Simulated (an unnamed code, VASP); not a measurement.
# SnSb in two plane-wave programs

One calculation is typed for both programs; each brings its own data sets. How far apart do they land? The cell is taken from a series of runs on this material, whose earlier steps may have relaxed, scaled, displaced or heated it; both programs get it as it stands.

Program: the unnamed code. Level of theory: plane waves, with VASP 6.6.1 beside it; PBEsol. Results are calculated unless marked as measured.

## Step 1: The structure

It takes space group I-4m2 (No. 119, tetragonal). The conventional cell has a = 5.941 Å, b = 5.941 Å, c = 3.139 Å, α = 90.00°, β = 90.00°, γ = 90.00°. Sn has 4 Sb at 3.07 Å and 2 Sn at 3.14 Å nearest. Nearest to Sb lie 4 Sn at 3.07 Å and 2 Sb at 3.14 Å. Farther neighbours are not listed.

Coordinates:

```cif
data_structure
_symmetry_space_group_name_H-M 'P 1'
_symmetry_Int_Tables_number 1
_cell_length_a 4.4847
_cell_length_b 4.4847
_cell_length_c 4.4847
_cell_angle_alpha 97.036
_cell_angle_beta 97.036
_cell_angle_gamma 139.026
_cell_volume 55.40
loop_
_atom_site_label
_atom_site_type_symbol
_atom_site_fract_x
_atom_site_fract_y
_atom_site_fract_z
_atom_site_occupancy
Sn1 Sn 0.00000 0.00000 0.00000 1
Sb2 Sb 0.75000 0.25000 0.50000 1
```

## Step 2: unnamed code: zone-centre phonons, PBEsol

The unnamed code runs on its PAW soft_1 files.

Second derivatives magnify differences that forces hide, and they need a tight electronic threshold.

File input.yaml:

```yaml
crystal:
  lattice:
    - [-2.9705667231, 2.9705667231, 1.5696248911]
    - [2.9705667231, -2.9705667231, 1.5696248911]
    - [2.9705667231, 2.9705667231, -1.5696248911]
  atoms:
    - { symbol: Sn, position: [0.0, 0.0, 0.0] }
    - { symbol: Sb, position: [0.75, 0.25, 0.5] }
kpoints:
  mp_grid: { grid: [16, 16, 16] }
hamiltonian:
  xc: pbesol
  pseudopotentials: { kind: paw, paw: { folder: soft_1 }, xc_functional: pbe }
scf:
  occupations: { method: methfessel_paxton, width: 0.2 }
output:
  eigenvalues: true
phonons:
  method: dfpt
```

The run is started by

```console
$ dft run input.yaml --threads 4 --pin off --max-ram 10240MiB --backend cpu --events-out ev --progress --plain --runs-dir out
```

Numbers of over 12 decimals in the logs are rounded to 6 here.

Output:

```text
zone centre: on kpoints.mp_grid the ground state, and the responses unless they are solved on pairs of k-points, stand on 621 of the mesh's 4096 k-points, reduced under 4 symmetry operations, with k and −k counted as one. Each operation leaves every solved displacement unchanged or reverses it
Engine: dft, aarch64-unknown-linux-gnu
Pseudopotentials: kind: paw
Pseudopotential: Sn, paw, valence charge 14, recommended cutoff 420 eV (normal), soft_1/Sn.paw
Pseudopotential: Sb, paw, valence charge 15, recommended cutoff 420 eV (normal), soft_1/Sb.paw
Functional definition: PBEsol
  exchange = pbesol_x
  correlation = pbesol_c
Crystal: 2 atoms, lattice volume = 55.403 Å³
Basis set: ecut = 420 eV, 1113 PW (Γ), exchange–correlation on 60×60×60 points (8 copies of the dense FFT grid, shifted against one another)
Bands: 19, of which v1, the nominal top of the filled ones, is band 15 counted from 1 (14 counted from 0)
Symmetry: 8 space group operations
k-points: 621 of 4096 (irreducible under 4 space group operations, time reversal used)
Non-local potential: Sn, projectors of the file, l = 0: 2, l = 1: 2, l = 2: 2, l = 3: 1
Non-local potential: Sb, projectors of the file, l = 0: 2, l = 1: 2, l = 2: 2, l = 3: 1
PAW form: soft (Blöchl's): semilocal exchange-correlation on the pseudo side does not see the compensation charge
PAW frozen core: Sn, regenerated for the run's functional, and the local potential with it (the file was generated under x = pbe(κ = 0.804, μ = 0.219515), c = pbe(β = 0.066725))
PAW frozen core: Sb, regenerated for the run's functional, and the local potential with it (the file was generated under x = pbe(κ = 0.804, μ = 0.219515), c = pbe(β = 0.066725))
PAW one-centre angular grid: Sn, 590 points (default); XC on 64 Gauss nodes
PAW one-centre angular grid: Sb, 590 points (default); XC on 64 Gauss nodes
Initial density: superposition of atomic densities (chi_scale 0.1, normalization cell, long waves kept (reshape's long-wave potential 0.00 eV rms))
Initial wavefunctions: pseudopotential atomic-orbital guess
Functional: x = pbesol(κ = 0.804, μ = 0.123457), c = pbesol(β = 0.046)
SCF iter   1: F=—  HF=-12358.006590 eV  |F-HF|=—  |Δ(HF+E_count)|=         —  Δρ=1.30e-2  dr2=9.79e-2  ethr=3.10e-3  ⟨swp⟩=5.7  Hψ=59708  notcnv=0
preconditioner: auto → Kerker (q_TF=auto, 2.449 Å⁻¹)  [metal: Δε(μ)=0.030 eV  Ē_g=17.494 eV  σ=0.200 eV  W_gap=0.13  n_scr=16 (ndim 8)  ℏωp=21.7 eV  f_vac=0.000  D(μ)=1.07/eV (n_scr^D=4)]
SCF iter   2: F=—  HF=-12357.990013 eV  |F-HF|=—  |Δ(HF+E_count)|=   1.66e-2  S|Δr|=    0.00e0  Δρ=8.41e-3  dr2=3.86e-2  ethr=3.38e-4  ⟨swp⟩=1.0  Hψ=16767  notcnv=0
SCF iter   3: F=—  HF=-12357.983980 eV  |F-HF|=—  |Δ(HF+E_count)|=   6.03e-3  S|Δr|=    0.00e0  Δρ=1.24e-3  dr2=6.97e-4  ethr=1.33e-4  ⟨swp⟩=2.5  Hψ=20776  notcnv=0  defer=2
SCF iter   4: F=—  HF=-12357.983973 eV  |F-HF|=—  |Δ(HF+E_count)|=   7.12e-6  S|Δr|=    0.00e0  Δρ=3.61e-4  dr2=7.60e-5  ethr=2.41e-6  ⟨swp⟩=2.5  Hψ=16952  notcnv=0  defer=2
SCF iter   5: F=—  HF=-12357.983945 eV  |F-HF|=—  |Δ(HF+E_count)|=   2.79e-5  S|Δr|=    0.00e0  Δρ=1.34e-4  dr2=1.52e-5  ethr=2.62e-7  ⟨swp⟩=2.0  Hψ=17098  notcnv=0  defer=2
SCF iter   6: F=—  HF=-12357.983944 eV  |F-HF|=—  |Δ(HF+E_count)|=   9.68e-7  S|Δr|=    0.00e0  Δρ=3.69e-5  dr2=1.24e-6  ethr=5.25e-8  ⟨swp⟩=1.9  Hψ=12692  notcnv=0  defer=2
SCF iter   7: F=—  HF=-12357.983944 eV  |F-HF|=—  |Δ(HF+E_count)|=   2.70e-7  S|Δr|=    0.00e0  Δρ=8.60e-6  dr2=5.72e-8  ethr=4.29e-9  ⟨swp⟩=2.0  Hψ=20630  notcnv=0  defer=2
SCF iter   8: F=—  HF=-12357.983944 eV  |F-HF|=—  |Δ(HF+E_count)|=   2.43e-8  S|Δr|=    0.00e0  Δρ=1.88e-6  dr2=2.34e-9  ethr=1.97e-10  ⟨swp⟩=2.0  Hψ=20658  notcnv=0  defer=2
SCF iter   9: F=—  HF=-12357.983944 eV  |F-HF|=—  |Δ(HF+E_count)|=  7.20e-10  S|Δr|=    0.00e0  Δρ=3.87e-7  dr2=1.20e-10  ethr=8.07e-12  ⟨swp⟩=2.1  Hψ=18094  notcnv=0  defer=2
SCF iter  10: F=-12357.983944 eV  HF=-12357.983944 eV  |F-HF|=1.82e-12  |Δ(HF+E_count)|=  1.09e-11  S|Δr|=    0.00e0  Δρ=7.47e-8  dr2=3.51e-12  ethr=1.00e-12  ⟨swp⟩=8.1  Hψ=62364  notcnv=0
SCF 1 converged in 10 iterations: F = -12357.983944 eV  dr2 = 3.51e-12
  greatest PAW one-centre occupation: 0.996 electrons in one spin orbital (limit 2), on the Sb atom at site 1 (counted from 0), in its partial waves of l = 2
DFPT response loops at Γ: preconditioner auto → Kerker (q_TF=auto, 2.449 Å⁻¹) (partly filled bands, converged f_vac=0.000); β = 1.00, the filter's whole step (`scf.mixing.beta` (0.50) is not read by the response loops under this deck's `scf.mixing.preconditioner`; to damp them name `kerker` or `kerker_dos`, under which they read `scf.mixing.beta`, and type it under 1.00, their step now; both keys bind the ground state too); Broyden in place of MSR1
SCF converged after 10 iterations
Stability not checked: this state was not tested for a lower state beside it, because cold or Methfessel-Paxton smearing, or corrected tetrahedra, fill the levels in a way that the test cannot read (fill_not_monotonic; see scf.lower_state_search)
Free energy (F): -12357.983944 eV
Harris-Foulkes:  -12357.983944 eV  (|F-HF|=1.82e-12)
Internal energy: -12357.983747 eV  (E = F + TS)
E sigma→0 (E₀):  -12357.983895 eV
Entropy (-TS):   -0.000197 eV (-0.098 meV/atom)
Fermi energy:    10.770164 eV
--- Per-component energies (eV) ---
  E_band       = -235.061870
  E_kinetic    = 330.966343
  E_local      = -2507.786449  (includes V_loc(G=0)·N_el)
  E_nonlocal   = 538.248735
  E_hartree    = 1127.488062
  E_xc         = -223.379452
  E_vxc        = -171.742247  (∫ρ·V_xc dr)
  E_paw        = -8762.936304  (= ΣΔE_a)
  E_vpaw       = -679.724774  (= ΣTr[D̂ρ^β])
  E_aug_tail   = 0.000422  (compensation charges beyond the density's cutoff)
  E_ewald      = -2861.201799
  E_core_change = 0.616695  (= ΣΔE_core)
  E_smearing   = -0.000197  (= −TS)
  E_closure    = 0.000000  (closes the sum)
  Σ components = -12357.983944   (vs F -12357.983944, Δ=0.00e0)
--- Band table (eV; the first three rows and the last of 621) ---
  k-point 0: bands = [... 11 lower, 5.4254, 7.9258, 7.9258, 13.2497, 15.6664, 15.6664, 15.7569, 17.7818]
  k-point 1: bands = [... 11 lower, 5.2185, 7.9636, 8.0835, 13.3917, 15.3167, 15.4728, 15.8147, 17.8126]
  k-point 2: bands = [... 11 lower, 4.7221, 8.0766, 8.4413, 13.7992, 14.6761, 14.9974, 15.7677, 17.7811]
  k-point 620: bands = [... 11 lower, 2.9635, 5.4351, 5.4351, 14.6796, 15.8935, 18.2085, 18.2085, 22.6483]
--- Phonons (Γ-DFPT): 4 representative perturbations + reference, on 621 of 4096 k-points (Σ response iterations 12) ---
  k mesh reduced under 4 symmetry operations, with k and −k counted as one. Each operation leaves every solved displacement unchanged or reverses it
  ASR residual: 9.462e-5 → 0.000e0 eV/Å²; symmetrization residual: 4.158e-6 eV/Å²
  ASR residual per site (eV/Å²): 9.46e-5 2.92e-5
  Γ frequencies (cm⁻¹): 0.00 0.00 0.00 47.94 104.31 104.31
  non-analytic LO–TO correction: not included (Born effective charges unavailable; polar crystals: no LO–TO splitting at Γ)
```

The job ended after 87 s (4 threads of Arm Neoverse V1, shared host; peak memory 1.9 GiB).

(Part 1 of 2 ends here.)

[Lines on the potential files, build, host, timing and source positions are cut from VASP's logs without a mark.]

[Logs are printed without paths, hosts, clocks, repeated set-up lines and the standing remarks that a program may print on its own settings, such as how far it seeks lower states.]

[Hosts, paths, dates, database ids (printed as entryN), source tags and the programs' standing remarks are cut or masked in the printed files.]

[VASP runs that did not converge can be left out without a line of their own.]
